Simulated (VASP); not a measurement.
# Si₅₃As: charge states: As on Si

Si₅₃As, defect, 54 atoms in the cell. PBE, charged point defect in a supercell; PAW potentials As, Si (PBE set).

Defect: As on Si; Supercell matrix on the primitive cell: 3 × 0 × 0, 0 × 3 × 0, 0 × 0 × 3; Charges run (e): 1, 0; Atoms relaxed: yes.

## Input

INCAR.step1:
```
PREC = Accurate
ENCUT = 370
EDIFF = 1E-7
ISMEAR = 0
SIGMA = 0.05
ALGO = Normal
LREAL = False
LASPH = True
NELM = 100
LWAVE = False
LCHARG = False
IBRION = 2
NSW = 30
ISIF = 3
EDIFFG = -0.005
KPAR = 4
```

INCAR.step2:
```
PREC = Accurate
ENCUT = 350
EDIFF = 1E-8
ISMEAR = 0
SIGMA = 0.05
ALGO = Normal
LREAL = False
LASPH = True
NELM = 100
LWAVE = False
LCHARG = False
LEPSILON = True
IBRION = 8
KPAR = 4
```

INCAR.step3:
```
PREC = Accurate
ENCUT = 320
EDIFF = 1E-6
ISMEAR = 1
SIGMA = 0.15
ALGO = Normal
LREAL = False
LASPH = True
NELM = 100
LWAVE = False
LCHARG = False
IBRION = 2
NSW = 25
ISIF = 3
EDIFFG = -0.01
KPAR = 4
```

INCAR.step4, as INCAR.step3 but for:
```
- ENCUT = 320
- IBRION = 2
- NSW = 25
- ISIF = 3
- EDIFFG = -0.01
+ ENCUT = 310
```

INCAR.step5:
```
PREC = Accurate
ENCUT = 310
EDIFF = 1E-6
ISMEAR = 0
SIGMA = 0.05
ALGO = Normal
LREAL = Auto
LASPH = True
NELM = 100
LWAVE = False
LCHARG = False
ISYM = 2
KPAR = 2
NCORE = 4
```

INCAR.step6, as INCAR.step5 but for:
```
- EDIFF = 1E-6
- ISYM = 2
+ EDIFF = 1E-5
+ ISYM = 0
+ ISPIN = 2
+ NUPDOWN = 1
+ IBRION = 2
+ NSW = 40
+ EDIFFG = -0.03
+ POTIM = 0.4
```

INCAR.step7, as INCAR.step6 but for:
```
- ISPIN = 2
- NUPDOWN = 1
+ NELECT = 216.0
```

KPOINTS.step1:
```
k-points
0
Gamma
  7 7 7
```

KPOINTS.step2:
```
k-points
0
Gamma
  8 8 8
```

KPOINTS.step3:
```
k-points
0
Gamma
  11 11 11
```

KPOINTS.step5:
```
k-points
0
Gamma
  2 2 2
```

POSCAR.step1:
```
Si
1.0
    0.0000000000      2.7218511900      2.7218511900
    2.7218511900      0.0000000000      2.7218511900
    2.7218511900      2.7218511900      0.0000000000
Si
2
Direct
    0.0000000000      0.0000000000      0.0000000000
    0.2500000000      0.2500000000      0.2500000000
```

POSCAR.step2:
```
Si
1.0
    0.0000000000      2.7341591783      2.7341591783
    2.7341591783      0.0000000000      2.7341591783
    2.7341591783      2.7341591783      0.0000000000
Si
2
Direct
    0.0000000000      0.0000000000      0.0000000000
    0.2500000000      0.2500000000      0.2500000000
```

POSCAR.step3:
```
As
1.0
    1.8807969000      1.0858786000      3.5140619900
   -1.8807969000      1.0858786000      3.5140619900
    0.0000000000     -2.1717571900      3.5140619900
As
2
Direct
    0.2260000000      0.2260000000      0.2260000000
    0.7740000000      0.7740000000      0.7740000000
```

POSCAR.step4:
```
As
1.0
    1.9097917634      1.1026187923      3.5661682886
   -1.9097917634      1.1026187923      3.5661682886
    0.0000000000     -2.2052375743      3.5661682886
As
2
Direct
    0.2270427530      0.2270427530      0.2270427530
    0.7729572470      0.7729572470      0.7729572470
```

POSCAR.step5:
```
Si
1.0
    0.0000000000      8.2024775349      8.2024775349
    8.2024775349      0.0000000000      8.2024775349
    8.2024775349      8.2024775349      0.0000000000
Si
54
Direct
    0.0000000000      0.0000000000      0.0000000000
    0.0000000000      0.0000000000      0.3333333330
    0.0000000000      0.0000000000      0.6666666670
    0.0000000000      0.3333333330      0.0000000000
    0.0000000000      0.3333333330      0.3333333330
    0.0000000000      0.3333333330      0.6666666670
    0.0000000000      0.6666666670      0.0000000000
    0.0000000000      0.6666666670      0.3333333330
    0.0000000000      0.6666666670      0.6666666670
    0.3333333330      0.0000000000      0.0000000000
    0.3333333330      0.0000000000      0.3333333330
    0.3333333330      0.0000000000      0.6666666670
    0.3333333330      0.3333333330      0.0000000000
    0.3333333330      0.3333333330      0.3333333330
    0.3333333330      0.3333333330      0.6666666670
    0.3333333330      0.6666666670      0.0000000000
    0.3333333330      0.6666666670      0.3333333330
    0.3333333330      0.6666666670      0.6666666670
    0.6666666670      0.0000000000      0.0000000000
    0.6666666670      0.0000000000      0.3333333330
    0.6666666670      0.0000000000      0.6666666670
    0.6666666670      0.3333333330      0.0000000000
    0.6666666670      0.3333333330      0.3333333330
    0.6666666670      0.3333333330      0.6666666670
    0.6666666670      0.6666666670      0.0000000000
    0.6666666670      0.6666666670      0.3333333330
    0.6666666670      0.6666666670      0.6666666670
    0.0833333330      0.0833333330      0.0833333330
    0.0833333330      0.0833333330      0.4166666670
    0.0833333330      0.0833333330      0.7500000000
    0.0833333330      0.4166666670      0.0833333330
    0.0833333330      0.4166666670      0.4166666670
    0.0833333330      0.4166666670      0.7500000000
    0.0833333330      0.7500000000      0.0833333330
    0.0833333330      0.7500000000      0.4166666670
    0.0833333330      0.7500000000      0.7500000000
    0.4166666670      0.0833333330      0.0833333330
    0.4166666670      0.0833333330      0.4166666670
    0.4166666670      0.0833333330      0.7500000000
    0.4166666670      0.4166666670      0.0833333330
    0.4166666670      0.4166666670      0.4166666670
    0.4166666670      0.4166666670      0.7500000000
    0.4166666670      0.7500000000      0.0833333330
    0.4166666670      0.7500000000      0.4166666670
    0.4166666670      0.7500000000      0.7500000000
    0.7500000000      0.0833333330      0.0833333330
    0.7500000000      0.0833333330      0.4166666670
    0.7500000000      0.0833333330      0.7500000000
    0.7500000000      0.4166666670      0.0833333330
    0.7500000000      0.4166666670      0.4166666670
    0.7500000000      0.4166666670      0.7500000000
    0.7500000000      0.7500000000      0.0833333330
    0.7500000000      0.7500000000      0.4166666670
    0.7500000000      0.7500000000      0.7500000000
```

POSCAR.step6:
```
Si53As
1.0
    0.0000000000      8.2024775349      8.2024775349
    8.2024775349      0.0000000000      8.2024775349
    8.2024775349      8.2024775349      0.0000000000
Si As
53 1
Direct
    0.0000000000      0.0000000000      0.3333333330
    0.0000000000      0.0000000000      0.6666666670
    0.0000000000      0.3333333330      0.0000000000
    0.0000000000      0.3333333330      0.3333333330
    0.0000000000      0.3333333330      0.6666666670
    0.0000000000      0.6666666670      0.0000000000
    0.0000000000      0.6666666670      0.3333333330
    0.0000000000      0.6666666670      0.6666666670
    0.3333333330      0.0000000000      0.0000000000
    0.3333333330      0.0000000000      0.3333333330
    0.3333333330      0.0000000000      0.6666666670
    0.3333333330      0.3333333330      0.0000000000
    0.3333333330      0.3333333330      0.3333333330
    0.3333333330      0.3333333330      0.6666666670
    0.3333333330      0.6666666670      0.0000000000
    0.3333333330      0.6666666670      0.3333333330
    0.3333333330      0.6666666670      0.6666666670
    0.6666666670      0.0000000000      0.0000000000
    0.6666666670      0.0000000000      0.3333333330
    0.6666666670      0.0000000000      0.6666666670
    0.6666666670      0.3333333330      0.0000000000
    0.6666666670      0.3333333330      0.3333333330
    0.6666666670      0.3333333330      0.6666666670
    0.6666666670      0.6666666670      0.0000000000
    0.6666666670      0.6666666670      0.3333333330
    0.6666666670      0.6666666670      0.6666666670
    0.0842659780      0.0855216970      0.0817545420
    0.0833333330      0.0833333330      0.4166666670
    0.0826567080      0.0857777170      0.7480676570
    0.0833333330      0.4166666670      0.0833333330
    0.0833333330      0.4166666670      0.4166666670
    0.0833333330      0.4166666670      0.7500000000
    0.0807487480      0.7491587910      0.0905384730
    0.0833333330      0.7500000000      0.4166666670
    0.0833333330      0.7500000000      0.7500000000
    0.4166666670      0.0833333330      0.0833333330
    0.4166666670      0.0833333330      0.4166666670
    0.4166666670      0.0833333330      0.7500000000
    0.4166666670      0.4166666670      0.0833333330
    0.4166666670      0.4166666670      0.4166666670
    0.4166666670      0.4166666670      0.7500000000
    0.4166666670      0.7500000000      0.0833333330
    0.4166666670      0.7500000000      0.4166666670
    0.4166666670      0.7500000000      0.7500000000
    0.7516702270      0.0818703610      0.0786274380
    0.7500000000      0.0833333330      0.4166666670
    0.7500000000      0.0833333330      0.7500000000
    0.7500000000      0.4166666670      0.0833333330
    0.7500000000      0.4166666670      0.4166666670
    0.7500000000      0.4166666670      0.7500000000
    0.7500000000      0.7500000000      0.0833333330
    0.7500000000      0.7500000000      0.4166666670
    0.7500000000      0.7500000000      0.7500000000
    0.9984760700      0.9996952140      0.0027430740
```

POSCAR.step7:
```
Si53As
1.0
    0.0000000000      8.2024775349      8.2024775349
    8.2024775349      0.0000000000      8.2024775349
    8.2024775349      8.2024775349      0.0000000000
Si As
53 1
Direct
    0.9990708980      0.9993098940      0.3351060830
    0.9991107750      0.9990747910      0.6666321890
    0.9989028320      0.3359453800      0.9988778520
    0.9995226580      0.3334483270      0.3334627070
    0.9988913830      0.3354495180      0.6666957730
    0.9992275130      0.6668185660      0.9995033230
    0.9984693590      0.6662104500      0.3368532470
    0.9996652880      0.6669867250      0.6670210510
    0.3354935980      0.9990498100      0.9989254010
    0.3334887370      0.9995613210      0.3335145300
    0.3351509400      0.9991573910      0.6665406460
    0.3334677070      0.3335549700      0.9995546220
    0.3336237400      0.3333901540      0.3334311640
    0.3335994810      0.3335317780      0.6664348840
    0.3348686950      0.6666096980      0.9994405940
    0.3336030290      0.6664491820      0.3335305120
    0.3334934650      0.6665093980      0.6665256060
    0.6664061020      0.9986703520      0.9986050100
    0.6667435640      0.9993454030      0.3344867810
    0.6668292330      0.9996711400      0.6663851730
    0.6665665630      0.3351770980      0.9989669230
    0.6664827870      0.3334679360      0.3335380140
    0.6664252320      0.3335809170      0.6664345030
    0.6667779790      0.6666072230      0.9996693390
    0.6664199500      0.6664480530      0.3335633520
    0.6663189320      0.6670028730      0.6670063480
    0.0862912790      0.0866760540      0.0858627270
    0.0837377970      0.0837415030      0.4162751530
    0.0858832890      0.0862761490      0.7419122300
    0.0837356920      0.4166052890      0.0837476230
    0.0838799710      0.4157934540      0.4164464330
    0.0839950340      0.4171565250      0.7493690100
    0.0856300450      0.7415680850      0.0875677710
    0.0840169380      0.7498207070      0.4172152860
    0.0838880020      0.7495899460      0.7500051240
    0.4160542620      0.0838213140      0.0838260480
    0.4164829820      0.0836928490      0.4161300780
    0.4169462400      0.0839247930      0.7494663600
    0.4162696470      0.4163169120      0.0837098490
    0.4167254200      0.4166933680      0.4167294140
    0.4167080350      0.4167370000      0.7498463920
    0.4168906980      0.7495545830      0.0839167850
    0.4167197080      0.7498522210      0.4166972980
    0.4165054600      0.7496845720      0.7499309740
    0.7419405890      0.0858722340      0.0851931360
    0.7496135340      0.0838689230      0.4165513430
    0.7496289700      0.0839925440      0.7491193930
    0.7494145430      0.4168260420      0.0839582740
    0.7498325980      0.4167207000      0.4167458460
    0.7494113610      0.4171283370      0.7495074100
    0.7498025930      0.7491588200      0.0839583340
    0.7489428490      0.7499205200      0.4171597360
    0.7500110320      0.7499966320      0.7499882130
    0.0002387210      0.0000053590      0.0001893190
```

Commands (each step's output is kept before the next begins):
```
cat potpaw_PBE.64/Si/POTCAR > POTCAR
cp INCAR.step1 INCAR
cp KPOINTS.step1 KPOINTS
cp POSCAR.step1 POSCAR
mpirun -np 8 vasp_std > vasp.out
rm WAVECAR CHG
cp INCAR.step2 INCAR
cp KPOINTS.step2 KPOINTS
cp POSCAR.step2 POSCAR
mpirun -np 8 vasp_std > vasp.out
cat potpaw_PBE.64/As/POTCAR > POTCAR
rm WAVECAR CHG
cp INCAR.step3 INCAR
cp KPOINTS.step3 KPOINTS
cp POSCAR.step3 POSCAR
mpirun -np 8 vasp_std > vasp.out
rm WAVECAR CHG
cp INCAR.step4 INCAR
cp POSCAR.step4 POSCAR
mpirun -np 8 vasp_std > vasp.out
cat potpaw_PBE.64/Si/POTCAR > POTCAR
rm WAVECAR CHG
cp INCAR.step5 INCAR
cp KPOINTS.step5 KPOINTS
cp POSCAR.step5 POSCAR
mpirun -np 8 vasp_std > vasp.out
cat potpaw_PBE.64/Si/POTCAR potpaw_PBE.64/As/POTCAR > POTCAR
rm WAVECAR CHG
cp INCAR.step6 INCAR
cp POSCAR.step6 POSCAR
mpirun -np 8 vasp_std > vasp.out
rm WAVECAR CHG
cp INCAR.step7 INCAR
cp POSCAR.step7 POSCAR
mpirun -np 8 vasp_std > vasp.out
```

## Result

- Host's gap (eV): 0.65

Formation energy at the valence top:

| Charge | Uncorrected (eV) | Point-charge term (eV) | Alignment term (eV) | Corrected (eV) | Carrier in a band |
|---|---|---|---|---|---|
| 0 | 0.47 | 0.00 | 0.00 | 0.47 | electron |
| +1 | -0.20 | 0.14 | -0.01 | -0.07 | none |

Transition levels (eV over the valence top):

| From | To | Level | Uncorrected |
|---|---|---|---|
| +1 | 0 | 0.54 | – |

Limits: the host's gap is that of the functional run, which is below the measured one under PBE, so levels near the band edges can shift or sink into the bands; in charge 0 the added or missing electron sits at a band edge and not on the defect, so that state is shallow or not bound in this cell.

VASP 6.6.1 took 1567 s on 8 cores (Intel Xeon Platinum 8259CL @ 2.50GHz (Skylake/Cascade Lake)), a shared host.
